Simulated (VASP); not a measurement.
# B4C (R-3m) in VASP: electric field gradients with r2SCAN

Aim: the electric field gradients of B4C with r2SCAN.

All numbers are computed with VASP 6.6.1; they aren't measurements. Logs are shortened: lines on timing, memory, paths and dates and some standing lists are left out, and cuts for length are marked.

## (1) The cell of the first run

The structure is trigonal, space group R-3m (No. 166). Conventional cell: a = 5.634 Å, b = 5.634 Å, c = 12.077 Å, α = 90.00°, β = 90.00°, γ = 120.00°. Within 2.2 Å of B (site symmetry m) lie 1 C at 1.66 Å and 5 B at 1.75 to 1.79 Å. Within 2.3 Å of B (site symmetry m) lie 6 B at 1.71 to 1.82 Å. Within 1.8 Å of C (site symmetry 3m) lie 1 C at 1.33 Å and 3 B at 1.66 Å. Within 1.8 Å of C (site symmetry -3m) lie 2 C at 1.33 Å.

## (2) Electric field gradients, r2SCAN

POSCAR reads:

```
B4C
1.0
    2.8167559445      1.6262548028      4.0258165900
   -2.8167559445      1.6262548028      4.0258165900
    0.0000000000     -3.2525096056      4.0258165900
B C
12 3
Direct
    0.3087464875      0.8064027689      0.8064027689
    0.8064027689      0.8064027689      0.3087464875
    0.8064027689      0.3087464875      0.8064027689
    0.6912535125      0.1935972311      0.1935972311
    0.1935972311      0.1935972311      0.6912535125
    0.1935972311      0.6912535125      0.1935972311
    0.6702764713      0.9940059551      0.9940059551
    0.9940059551      0.9940059551      0.6702764713
    0.9940059551      0.6702764713      0.9940059551
    0.3297235287      0.0059940449      0.0059940449
    0.0059940449      0.0059940449      0.3297235287
    0.0059940449      0.3297235287      0.0059940449
    0.6102704093      0.6102704093      0.6102704093
    0.3897295907      0.3897295907      0.3897295907
    0.5000000000      0.5000000000      0.5000000000
```

INCAR.step1 reads:

```
PREC = Accurate
ENCUT = 520
ISMEAR = -1
SIGMA = 0.05
LREAL = Auto
LASPH = True
NELM = 100
NBANDS = 37
GGA = PE
ALGO = Normal
EDIFF = 1E-4
LWAVE = True
LCHARG = False
```

INCAR.step2 reads:

```
PREC = Accurate
ENCUT = 520
EDIFF = 1E-8
ISMEAR = -1
SIGMA = 0.05
LREAL = Auto
LASPH = True
NELM = 100
ALGO = Normal
ISIF = 2
LWAVE = False
LCHARG = False
METAGGA = R2SCAN
LMIXTAU = True
LEFG = True
NBANDS = 37
ISTART = 1
```

KPOINTS reads:

```
regular mesh
0
Gamma
  7 7 7
```

Potentials or basis: VASP PAW PBE potentials, release 64 (B, C).

On the command line:

```sh
$ cat potpaw_PBE.64/B/POTCAR potpaw_PBE.64/C/POTCAR > POTCAR
$ cp INCAR.step1 INCAR
$ mpirun -np 1 vasp_std > vasp.out
$ cp INCAR.step2 INCAR
$ mpirun -np 1 vasp_std > vasp.out
```

OUTCAR:

```text
PREC = Accurate
   ENCUT = 520
   EDIFF = 1E-8
   ISMEAR = -1
   LREAL = Auto
   LASPH = True
   NELM = 100
   ISIF = 2
   METAGGA = R2SCAN
   ISTART = 1

 ion  position               nearest neighbor table
   1  0.309  0.806  0.806-  13 1.66   5 1.75   6 1.75   8 1.78   9 1.78  10 1.79
   2  0.806  0.806  0.309-  13 1.66   6 1.75   4 1.75   9 1.78   7 1.78  11 1.79
   3  0.806  0.309  0.806-  13 1.66   5 1.75   4 1.75   8 1.78   7 1.78  12 1.79
   4  0.691  0.194  0.194-  14 1.66   2 1.75   3 1.75  11 1.78  12 1.78   7 1.79
   5  0.194  0.194  0.691-  14 1.66   3 1.75   1 1.75  12 1.78  10 1.78   8 1.79
   6  0.194  0.691  0.194-  14 1.66   2 1.75   1 1.75  11 1.78  10 1.78   9 1.79
   7  0.670  0.994  0.994-  10 1.71   2 1.78   3 1.78   4 1.79   9 1.82   8 1.82
   8  0.994  0.994  0.670-  11 1.71   3 1.78   1 1.78   5 1.79   9 1.82   7 1.82
   9  0.994  0.670  0.994-  12 1.71   2 1.78   1 1.78   6 1.79   7 1.82   8 1.82
  10  0.330  0.006  0.006-   7 1.71   5 1.78   6 1.78   1 1.79  12 1.82  11 1.82
  11  0.006  0.006  0.330-   8 1.71   6 1.78   4 1.78   2 1.79  10 1.82  12 1.82
  12  0.006  0.330  0.006-   9 1.71   5 1.78   4 1.78   3 1.79  10 1.82  11 1.82
  13  0.610  0.610  0.610-  15 1.33   3 1.66   1 1.66   2 1.66
  14  0.390  0.390  0.390-  15 1.33   6 1.66   4 1.66   5 1.66
  15  0.500  0.500  0.500-  13 1.33  14 1.33

  LATTYP: Found a trigonal (rhomboedric) cell.
 ALAT       =     5.1755210318
 COS(alpha) =     0.4075928669

  Lattice vectors:

 A1 = (   2.8167559445,   1.6262548028,   4.0258165900)
 A2 = (  -2.8167559445,   1.6262548028,   4.0258165900)
 A3 = (   0.0000000000,  -3.2525096056,   4.0258165900)

Analysis of symmetry for initial positions (statically):
=====================================================================
 Subroutine PRICEL returns:
 Original cell was already a primitive cell.

 Routine SETGRP: Setting up the symmetry group for a
 trigonal (rhombohedral) supercell.

 Subroutine GETGRP returns: Found 12 space group operations
 (whereof 12 operations were pure point group operations)
 out of a pool of 12 trial point group operations.

The static configuration has the point symmetry D_3d.

Analysis of symmetry for dynamics (positions and initial velocities):
=====================================================================
 Subroutine PRICEL returns:
 Original cell was already a primitive cell.

 Routine SETGRP: Setting up the symmetry group for a
 trigonal (rhombohedral) supercell.

 Subroutine GETGRP returns: Found 12 space group operations
 (whereof 12 operations were pure point group operations)
 out of a pool of 12 trial point group operations.

The dynamic configuration has the point symmetry D_3d.

 Subroutine INISYM returns: Found 12 space group operations
 (whereof 12 operations are pure point group operations),
 and found     1 'primitive' translations

----------------------------------------------------------------------------------------

                                     Primitive cell

  volume of cell :     110.6479

  direct lattice vectors                    reciprocal lattice vectors
     2.816755945  1.626254803  4.025816590     0.177509167  0.102484965  0.082798937
    -2.816755945  1.626254803  4.025816590    -0.177509167  0.102484965  0.082798937
     0.000000000 -3.252509606  4.025816590     0.000000000 -0.204969930  0.082798937

  length of vectors
     5.175521032  5.175521032  5.175521032     0.221061838  0.221061838  0.221061838

  position of ions in fractional coordinates (direct lattice)
     0.308746488  0.806402769  0.806402769
     0.806402769  0.806402769  0.308746488
     0.806402769  0.308746488  0.806402769
     0.691253512  0.193597231  0.193597231
     0.193597231  0.193597231  0.691253512
     0.193597231  0.691253512  0.193597231
     0.670276471  0.994005955  0.994005955
     0.994005955  0.994005955  0.670276471
     0.994005955  0.670276471  0.994005955
     0.329723529  0.005994045  0.005994045
     0.005994045  0.005994045  0.329723529
[... 135 lines left out ...]
  ext. energy  EPLUGINS =         0.00000000
  ---------------------------------------------------
  free energy    TOTEN  =      -118.69395333 eV

  energy without entropy =     -118.69395333  energy(sigma->0) =     -118.69395333

 E-fermi :   5.7657     XC(G=0): -12.2168

 val. band max:        4.8700088026   @ k =   0.2857  -0.0000   0.0000
 cond. band min:       6.6563907540   @ k =  -0.4286   0.1429   0.1429
 fundamental gap:      1.7863819515
 Fermi energy:         5.7656886820

 k-point     1 :       0.0000    0.0000    0.0000
  band No.  band energies     occupation
      1     -13.1622      2.00000
      2      -9.8742      2.00000
      3      -9.7605      2.00000
      4      -5.9509      2.00000
      5      -5.9509      2.00000
      6      -4.9212      2.00000
[... 925 lines left out ...]
     35      14.4021      0.00000
     36      14.7777      0.00000

 [... further k-points ...]

 [bands above 36 left out]

------------------------ aborting loop because EDIFF is reached ----------------------------------------

  FORCE on cell =-STRESS in cart. coord.  units (eV):
  Direction    XX          YY          ZZ          XY          YZ          ZX
  --------------------------------------------------------------------------------------
  -------------------------------------------------------------------------------------
  Total        0.0899588      0.0899588     -0.5405508      0.0000000      0.0000000      0.0000000
  in kB        1.3025999      1.3025999     -7.8271564      0.0000000      0.0000000      0.0000000
  external PRESSURE =      -1.7406522 kB  Pullay stress =       0.0000000 kB

 VOLUME and BASIS-vectors are now :
 -----------------------------------------------------------------------------
  energy-cutoff  :      520.00
  volume of cell :      110.65
      direct lattice vectors                 reciprocal lattice vectors
     2.816755945  1.626254803  4.025816590     0.177509167  0.102484965  0.082798937
    -2.816755945  1.626254803  4.025816590    -0.177509167  0.102484965  0.082798937
     0.000000000 -3.252509606  4.025816590     0.000000000 -0.204969930  0.082798937

 POSITION                                       TOTAL-FORCE (eV/Angst)
 -----------------------------------------------------------------------------------
     -1.40178     -0.80932      7.73582        -0.030156     -0.017410     -0.005010
      0.00000      1.61863      7.73582         0.000000      0.034821     -0.005010
      1.40178     -0.80932      7.73582         0.030156     -0.017410     -0.005010
      1.40178      0.80932      4.34163         0.030156      0.017410      0.005010
      0.00000     -1.61863      4.34163         0.000000     -0.034821      0.005010
     -1.40178      0.80932      4.34163        -0.030156      0.017410      0.005010
     -0.91187     -0.52647     10.70178        -0.008368     -0.004831     -0.002781
      0.00000      1.05293     10.70178         0.000000      0.009662     -0.002781
      0.91187     -0.52647     10.70178         0.008368     -0.004831     -0.002781
      0.91187      0.52647      1.37567         0.008368      0.004831      0.002781
      0.00000     -1.05293      1.37567         0.000000     -0.009662      0.002781
     -0.91187      0.52647      1.37567        -0.008368      0.004831      0.002781
      0.00000      0.00000      7.37051         0.000000      0.000000     -0.296486
      0.00000      0.00000      4.70694         0.000000     -0.000000      0.296486
      0.00000      0.00000      6.03872         0.000000     -0.000000      0.000000
 -----------------------------------------------------------------------------------
    total drift:                               -0.000000      0.000000     -0.000000

  FREE ENERGIE OF THE ION-ELECTRON SYSTEM (eV)
  ---------------------------------------------------
  free  energy   TOTEN  =      -118.6939533336 eV

  energy  without entropy=     -118.6939533305  energy(sigma->0) =     -118.69395333

 Electric field gradients (V/A^2)
---------------------------------------------------------------------
 ion       V_xx      V_yy      V_zz      V_xy      V_xz      V_yz
---------------------------------------------------------------------
   1       1.667    -1.331    -0.336     2.597    -2.750    -1.588
   2      -2.830     3.166    -0.336     0.000     0.000     3.175
   3       1.667    -1.331    -0.336    -2.597     2.750    -1.588
   4       1.667    -1.331    -0.336     2.597    -2.750    -1.588
   5      -2.830     3.166    -0.336     0.000     0.000     3.175
   6       1.667    -1.331    -0.336    -2.597     2.750    -1.588
   7       0.341     4.626    -4.967    -3.711    -9.924    -5.729
   8       6.769    -1.802    -4.967     0.000    -0.000    11.459
   9       0.341     4.626    -4.967     3.711     9.924    -5.729
  10       0.341     4.626    -4.967    -3.711    -9.924    -5.729
  11       6.769    -1.802    -4.967     0.000    -0.000    11.459
  12       0.341     4.626    -4.967     3.711     9.924    -5.729
  13       0.838     0.838    -1.676     0.000    -0.000    -0.000
  14       0.838     0.838    -1.676     0.000     0.000    -0.000
  15      51.362    51.362  -102.723    -0.000    -0.000    -0.000
---------------------------------------------------------------------

 Electric field gradients after diagonalization (V/A^2)
 (convention: |V_zz| > |V_xx| > |V_yy|)
----------------------------------------------------------------------
 ion       V_xx      V_yy      V_zz     asymmetry (V_yy - V_xx)/ V_zz
----------------------------------------------------------------------
   1      -2.830    -2.211     5.041       0.123
   2      -2.830    -2.211     5.041       0.123
   3      -2.830    -2.211     5.041       0.123
   4      -2.830    -2.211     5.041       0.123
   5      -2.830    -2.211     5.041       0.123
   6      -2.830    -2.211     5.041       0.123
   7       8.183     6.769   -14.952       0.095
   8       8.183     6.769   -14.952       0.095
   9       8.183     6.769   -14.952       0.095
  10       8.183     6.769   -14.952       0.095
  11       8.183     6.769   -14.952       0.095
  12       8.183     6.769   -14.952       0.095
  13       0.838     0.838    -1.676       0.000
  14       0.838     0.838    -1.676       0.000
  15      51.362    51.362  -102.723       0.000
----------------------------------------------------------------------

           NMR quadrupolar parameters

 Cq : quadrupolar parameter    Cq=e*Q*V_zz/h
 eta: asymmetry parameters     (V_yy - V_xx)/ V_zz
 Q  : nuclear electric quadrupole moment in mb (millibarn)
----------------------------------------------------------------------
 ion       Cq(MHz)       eta       Q (mb)
----------------------------------------------------------------------
   1       0.012       0.123       1.000
   2       0.012       0.123       1.000
   3       0.012       0.123       1.000
   4       0.012       0.123       1.000
   5       0.012       0.123       1.000
   6       0.012       0.123       1.000
   7      -0.036       0.095       1.000
   8      -0.036       0.095       1.000
   9      -0.036       0.095       1.000
  10      -0.036       0.095       1.000
  11      -0.036       0.095       1.000
  12      -0.036       0.095       1.000
  13      -0.004       0.000       1.000
  14      -0.004       0.000       1.000
  15      -0.248       0.000       1.000
----------------------------------------------------------------------
```

Run time: 12 min. Hardware: 1 thread of Intel Xeon Platinum 8259CL at 2.50GHz (Skylake/Cascade Lake), shared host; peak memory 0.31 GiB.

Results:

```
Free energy                             : -118.6940 eV
Pressure                                : -0.2 GPa
Largest force                           : 0.296 eV/Å
Band gap on the k mesh                  : 1.79 eV (least direct gap 1.84 eV)
Largest electric field gradient by atom : B +5.0, -15.0 (each value once); C -1.7, -102.7 (each value once) V/Å²
```

Forces on the atoms (eV/Å):
```
B   -0.030 -0.017 -0.005
B    0.000  0.035 -0.005
B    0.030 -0.017 -0.005
B    0.030  0.017  0.005
B    0.000 -0.035  0.005
B   -0.030  0.017  0.005
B   -0.008 -0.005 -0.003
B    0.000  0.010 -0.003
B    0.008 -0.005 -0.003
B    0.008  0.005  0.003
B    0.000 -0.010  0.003
B   -0.008  0.005  0.003
C    0.000  0.000 -0.296
C    0.000  0.000  0.296
C    0.000  0.000  0.000
```

Levels at points of the mesh, in eV from the valence-band top:
```csv
k point,band 22,band 23,band 24,band 25,band 26,band 27
"(0.00, 0.00, 0.00)",-0.99,-0.06,-0.06,2.79,2.79,5.42
```

Electric field gradients, principal values (V/Å²):
| atom | least | middle | greatest (by size) |
| --- | --- | --- | --- |
| 1 B | -2.211 | -2.830 | 5.041 |
| 2 B | -2.211 | -2.830 | 5.041 |
| 3 B | -2.211 | -2.830 | 5.041 |
| 4 B | -2.211 | -2.830 | 5.041 |
| 5 B | -2.211 | -2.830 | 5.041 |
| 6 B | -2.211 | -2.830 | 5.041 |
| 7 B | 6.769 | 8.183 | -14.952 |
| 8 B | 6.769 | 8.183 | -14.952 |
| 9 B | 6.769 | 8.183 | -14.952 |
| 10 B | 6.769 | 8.183 | -14.952 |
| 11 B | 6.769 | 8.183 | -14.952 |
| 12 B | 6.769 | 8.183 | -14.952 |
| 13 C | 0.838 | 0.838 | -1.676 |
| 14 C | 0.838 | 0.838 | -1.676 |
| 15 C | 51.362 | 51.362 | -102.723 |

Caveat: without QUAD_EFG the Cq values of the log hold for a quadrupole moment of 1 mb, not for the nuclei; the PAW data sets were made with another functional, which shifts forces and pressure a little.
